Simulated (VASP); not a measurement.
# La3GaBr3 (Pm-3m) in VASP: single point with PBEsol

Aim: the single point of La3GaBr3 with PBEsol.

All numbers are computed with VASP 6.6.1; they aren't measurements. Logs are shortened: lines on timing, memory, paths and dates and some standing lists are left out, and cuts for length are marked.

## Step 1: The cell of the first run

It takes space group Pm-3m (No. 221, cubic). Conventional cell: a = 6.044 Å, b = 6.044 Å, c = 6.044 Å, α = 90.00°, β = 90.00°, γ = 90.00°. Within 4.0 Å of La (site symmetry 4/mmm) lie 2 Ga at 3.02 Å and 4 Br at 3.02 Å. Ga (site symmetry m-3m) has 6 La at 3.02 Å within 4.0 Å. Within 4.0 Å of Br (site symmetry 4/mmm) lie 4 La at 3.02 Å.

## Step 2: Single point, PBEsol

INCAR reads:

```
SYSTEM = La3GaBr3
  PREC = Accurate
  ENCUT = 500
  EDIFF = 1E-6
  ISMEAR = 0
  SIGMA = 0.05
  LREAL = .False.
  LASPH = .True.
  NELM = 200
  ALGO = Normal
  ISIF = 2
  LWAVE = .False.
  LCHARG = .False.
  GGA = PS
  NBANDS = 42
  GGA_COMPAT = .False.
  LMAXMIX = 6
```

KPOINTS reads:

```
regular mesh
0
Gamma
  6 6 6
  0 0 0
```

POSCAR reads:

```
La3GaBr3
1.0
    6.0438876478      0.0000000000      0.0000000000
    0.0000000000      6.0438876478      0.0000000000
    0.0000000000      0.0000000000      6.0438876478
La Ga Br
3 1 3
Direct
    0.5000000000      0.5000000000      0.0000000000
    0.0000000000      0.5000000000      0.5000000000
    0.5000000000      0.0000000000      0.5000000000
    0.5000000000      0.5000000000      0.5000000000
    0.5000000000      0.0000000000      0.0000000000
    0.0000000000      0.5000000000      0.0000000000
    0.0000000000      0.0000000000      0.5000000000
```

Potentials or basis: VASP PAW PBE potentials, release 64 (La, Ga_d, Br).

Run with:

```sh
> cat potpaw_PBE.64/La/POTCAR potpaw_PBE.64/Ga_d/POTCAR potpaw_PBE.64/Br/POTCAR > POTCAR
> mpirun -np 1 vasp_std > vasp.out
```

OUTCAR:

```text
SYSTEM = La3GaBr3
   PREC = Accurate
   ENCUT = 500
   EDIFF = 1E-6
   ISMEAR = 0
   LREAL = .False.
   LASPH = .True.
   NELM = 200
   ISIF = 2
   GGA = PS

 ion  position               nearest neighbor table
   1  0.500  0.500  0.000-   4 3.02   5 3.02   6 3.02   4 3.02   5 3.02   6 3.02
   2  0.000  0.500  0.500-   4 3.02   6 3.02   7 3.02   6 3.02   7 3.02   4 3.02
   3  0.500  0.000  0.500-   4 3.02   5 3.02   7 3.02   5 3.02   4 3.02   7 3.02
   4  0.500  0.500  0.500-   1 3.02   2 3.02   3 3.02   1 3.02   3 3.02   2 3.02
   5  0.500  0.000  0.000-   1 3.02   3 3.02   3 3.02   1 3.02
   6  0.000  0.500  0.000-   1 3.02   2 3.02   2 3.02   1 3.02
   7  0.000  0.000  0.500-   2 3.02   3 3.02   2 3.02   3 3.02

  LATTYP: Found a simple cubic cell.
 ALAT       =     6.0438876478

  Lattice vectors:

 A1 = (   6.0438876478,   0.0000000000,   0.0000000000)
 A2 = (   0.0000000000,   6.0438876478,   0.0000000000)
 A3 = (   0.0000000000,   0.0000000000,   6.0438876478)

Analysis of symmetry for initial positions (statically):
=====================================================================
 Subroutine PRICEL returns:
 Original cell was already a primitive cell.

 Routine SETGRP: Setting up the symmetry group for a
 simple cubic supercell.

 Subroutine GETGRP returns: Found 48 space group operations
 (whereof 48 operations were pure point group operations)
 out of a pool of 48 trial point group operations.

The static configuration has the point symmetry O_h .

Analysis of symmetry for dynamics (positions and initial velocities):
=====================================================================
 Subroutine PRICEL returns:
 Original cell was already a primitive cell.

 Routine SETGRP: Setting up the symmetry group for a
 simple cubic supercell.

 Subroutine GETGRP returns: Found 48 space group operations
 (whereof 48 operations were pure point group operations)
 out of a pool of 48 trial point group operations.

The dynamic configuration has the point symmetry O_h .

 Subroutine INISYM returns: Found 48 space group operations
 (whereof 48 operations are pure point group operations),
 and found     1 'primitive' translations

----------------------------------------------------------------------------------------

                                     Primitive cell

  volume of cell :     220.7746

  direct lattice vectors                    reciprocal lattice vectors
     6.043887648  0.000000000  0.000000000     0.165456418  0.000000000  0.000000000
     0.000000000  6.043887648  0.000000000     0.000000000  0.165456418  0.000000000
     0.000000000  0.000000000  6.043887648     0.000000000  0.000000000  0.165456418

  length of vectors
     6.043887648  6.043887648  6.043887648     0.165456418  0.165456418  0.165456418

  position of ions in fractional coordinates (direct lattice)
     0.500000000  0.500000000  0.000000000
     0.000000000  0.500000000  0.500000000
     0.500000000  0.000000000  0.500000000
     0.500000000  0.500000000  0.500000000
     0.500000000  0.000000000  0.000000000
     0.000000000  0.500000000  0.000000000
     0.000000000  0.000000000  0.500000000

  ion indices of the primitive-cell ions
   primitive index   ion index
                 1           1
                 2           2
                 3           3
                 4           4
                 5           5
                 6           6
                 7           7

----------------------------------------------------------------------------------------

 KPOINTS: regular mesh

Automatic generation of k-mesh.
 Grid dimensions read from file:
 generate k-points for:    6    6    6

 Generating k-lattice:

  Cartesian coordinates                     Fractional coordinates (reciprocal lattice)
     0.027576070  0.000000000  0.000000000     0.166666667  0.000000000  0.000000000
     0.000000000  0.027576070  0.000000000     0.000000000  0.166666667  0.000000000
     0.000000000  0.000000000  0.027576070     0.000000000  0.000000000  0.166666667

  Length of vectors
     0.027576070  0.027576070  0.027576070

  Shift w.r.t. Gamma in fractional coordinates (k-lattice)
     0.000000000  0.000000000  0.000000000

 Subroutine IBZKPT returns following result:
 ===========================================

 Found     20 irreducible k-points:

 Following reciprocal coordinates:
            Coordinates               Weight
  0.000000  0.000000  0.000000      1.000000
  0.166667  0.000000  0.000000      6.000000
  0.333333  0.000000  0.000000      6.000000
  0.500000  0.000000  0.000000      3.000000
  0.166667  0.166667  0.000000     12.000000
  0.333333  0.166667  0.000000     24.000000
[... 12 lines left out ...]
  0.500000  0.500000  0.333333      6.000000
  0.500000  0.500000  0.500000      1.000000
   k-points           NKPTS =     20   k-points in BZ     NKDIM =     20   number of bands    NBANDS=     42
   number of dos      NEDOS =    301   number of ions     NIONS =      7
   total plane-waves  NPLWV = 110592
   dimension x,y,z NGX =    48 NGY =   48 NGZ =   48
   dimension x,y,z NGXF=    96 NGYF=   96 NGZF=   96
   ions per type =               3   1   3
   NGX,Y,Z   is equivalent  to a cutoff of  13.20, 13.20, 13.20 a.u.
   NGXF,Y,Z  is equivalent  to a cutoff of  26.41, 26.41, 26.41 a.u.
 SYSTEM =  La3GaBr3
   PREC   = accura    normal or accurate (medium, high low for compatibility)
   ISTART =      0    job   : 0-new  1-cont  2-samecut
   ICHARG =      2    charge: 1-file 2-atom 10-const
   ISPIN  =      1    spin polarized calculation?
   LNONCOLLINEAR =      F non collinear calculations
   LSORBIT =      F    spin-orbit coupling
   LASPH  =      T    aspherical Exc in radial PAW
   ENCUT  =  500.0 eV  36.75 Ry    6.06 a.u.  11.02 11.02 11.02*2*pi/ulx,y,z
   NELM   =    200;   NELMIN=  2; NELMDL= -5     # of ELM steps
   EDIFF  = 0.1E-05   stopping-criterion for ELM
   LREAL  =      F    real-space projection
   EDIFFG = 0.1E-04   stopping-criterion for IOM
   NSW    =      0    number of steps for IOM
   IBRION =     -1    ionic relax: 0-MD 1-quasi-New 2-CG
   NFREE  =      0    steps in history (QN), initial steepest desc. (CG)
   ISIF   =      2    stress and relaxation
   ISYM   =      2    0-nonsym 1-usesym 2-fastsym
   POTIM  = 0.5000    time-step for ionic-motion
   TEBEG  =    0.0;   TEEND  =   0.0 temperature during run
   PSTRESS=    0.0 pullay stress
   NELECT =      67.0000    total number of electrons
   NUPDOWN=      -1.0000    fix difference up-down
   EMIN   =  10.00;   EMAX   =-10.00  energy-range for DOS
   EFERMI =   0.00;   METHOD = LEGACY
   ISMEAR =     0;   SIGMA  =   0.05  broadening in eV -4-tet -1-fermi 0-gaus
   EFERMI_NEDOS =   21; number of points for ismear=-14 and -15
   IALGO  =     38    algorithm
   IMIX   =      4    mixing-type and parameters
     AMIX     =   0.40;   BMIX     =  1.00
     AMIX_MAG =   1.60;   BMIX_MAG =  1.00
  volume/ion in A,a.u.               =      31.54       212.84
  Fermi-wavevector in a.u.,A,eV,Ry     =   1.100145  2.078973 16.467399  1.210320
  Thomas-Fermi vector in A             =   2.236552
   LORBIT       =      0    0 simple, 1 ext, 2 COOP (PROOUT), +10 PAW based schemes
   GGA     = PS    functional components
   LHFCALC =     F    Hartree Fock is set to
   AEXX    =    0.0000 exact exchange contribution
   IVDW    =     0    specifies the selected vdW correction
   LEPSILON=     F    determine dielectric tensor
   LRPA    =     F    only Hartree local field effects (RPA)
 non-spin polarized calculation
 Gauss-broadening in eV      SIGMA  =   0.05
  energy-cutoff  :      500.00
  volume of cell :      220.77
 maximum number of plane-waves:      5644
 NGX is ok and might be reduce to    48
   NGX = 23   NGY = 23   NGZ = 23

 number of electron      67.0000008 magnetization

 Free energy of the ion-electron system (eV)
  ---------------------------------------------------
  ext. energy  EPLUGINS =         0.00000000
  ---------------------------------------------------
  free energy    TOTEN  =       -34.82590398 eV

  energy without entropy =      -34.82162501  energy(sigma->0) =      -34.82376450

 E-fermi :   6.1455     XC(G=0):  -9.1828

 val. band max:        6.1275126132   @ k =   0.1667   0.0000   0.0000
 cond. band min:       6.1873031143   @ k =   0.3333   0.3333   0.0000
 fundamental gap:      0.0597905011
 Fermi energy:         6.1455357128

 k-point     1 :       0.0000    0.0000    0.0000
  band No.  band energies     occupation
      1     -27.2126      2.00000
      2     -27.1642      2.00000
      3     -27.1642      2.00000
      4     -11.2461      2.00000
      5     -11.2461      2.00000
      6     -11.2461      2.00000
[... 34 lines left out ...]
     41       7.3993      0.00000
     42       7.6000      0.00000

 k-point     2 :       0.1667    0.0000    0.0000
  band No.  band energies     occupation
      1     -27.2096      2.00000
      2     -27.1670      2.00000
      3     -27.1641      2.00000
      4     -11.6592      2.00000
      5     -11.5804      2.00000
      6     -11.2361      2.00000
[... 34 lines left out ...]
     41       7.5646      0.00000
     42       7.5765      0.00000

 k-point     3 :       0.3333    0.0000    0.0000
  band No.  band energies     occupation
      1     -27.2019      2.00000
      2     -27.1741      2.00000
      3     -27.1637      2.00000
      4     -11.9487      2.00000
      5     -11.8763      2.00000
      6     -11.2111      2.00000
[... 717 lines left out ...]
      4     -12.3976      2.00000
      5     -12.3215      2.00000
      6     -12.3215      2.00000
[... 34 lines left out ...]
     41       7.4437      0.00000
     42       7.4650      0.00000

 k-point    20 :       0.5000    0.5000    0.5000
  band No.  band energies     occupation
      1     -27.1785      2.00000
      2     -27.1785      2.00000
      3     -27.1785      2.00000
      4     -12.3971      2.00000
      5     -12.3971      2.00000
      6     -12.3971      2.00000
[... 34 lines left out ...]
     41       7.4682      0.00000
     42       7.4684      0.00000

------------------------ aborting loop because EDIFF is reached ----------------------------------------

  FORCE on cell =-STRESS in cart. coord.  units (eV):
  Direction    XX          YY          ZZ          XY          YZ          ZX
  --------------------------------------------------------------------------------------
  -------------------------------------------------------------------------------------
  Total       -0.0962500     -0.0962500     -0.0962500      0.0000000      0.0000000      0.0000000
  in kB       -0.6984929     -0.6984929     -0.6984929      0.0000000      0.0000000      0.0000000
  external PRESSURE =      -0.6984929 kB  Pullay stress =       0.0000000 kB

 VOLUME and BASIS-vectors are now :
 -----------------------------------------------------------------------------
  energy-cutoff  :      500.00
  volume of cell :      220.77
      direct lattice vectors                 reciprocal lattice vectors
     6.043887648  0.000000000  0.000000000     0.165456418  0.000000000  0.000000000
     0.000000000  6.043887648  0.000000000     0.000000000  0.165456418  0.000000000
     0.000000000  0.000000000  6.043887648     0.000000000  0.000000000  0.165456418

 POSITION                                       TOTAL-FORCE (eV/Angst)
 -----------------------------------------------------------------------------------
      3.02194      3.02194      0.00000         0.000000      0.000000      0.000000
      0.00000      3.02194      3.02194         0.000000      0.000000      0.000000
      3.02194      0.00000      3.02194         0.000000      0.000000      0.000000
      3.02194      3.02194      3.02194         0.000000      0.000000      0.000000
      3.02194      0.00000      0.00000         0.000000      0.000000      0.000000
      0.00000      3.02194      0.00000         0.000000      0.000000      0.000000
      0.00000      0.00000      3.02194         0.000000      0.000000      0.000000
 -----------------------------------------------------------------------------------
    total drift:                                0.000000     -0.000000     -0.000000

  FREE ENERGIE OF THE ION-ELECTRON SYSTEM (eV)
  ---------------------------------------------------
  free  energy   TOTEN  =       -34.8259039828 eV

  energy  without entropy=      -34.8216250133  energy(sigma->0) =      -34.82376450
```

It took 4.9 min on 1 thread of Intel Xeon 8481C, shared host; peak memory 0.44 GiB.

What came out:

```
Free energy            : -34.8259 eV
Pressure               : -0.1 GPa
Band gap on the k mesh : zero (an odd number of electrons rules out a gap without spin polarisation)
```

Caveat: the PAW data sets were made with another functional, which shifts forces and pressure a little; spin-orbit coupling is left out, which moves the levels of the heavy elements; an odd number of electrons without spin polarisation forces a metal; a magnetic or distorted state may lie lower.

The gap in the log of VASP goes by the Fermi energy; the results here count the filled bands.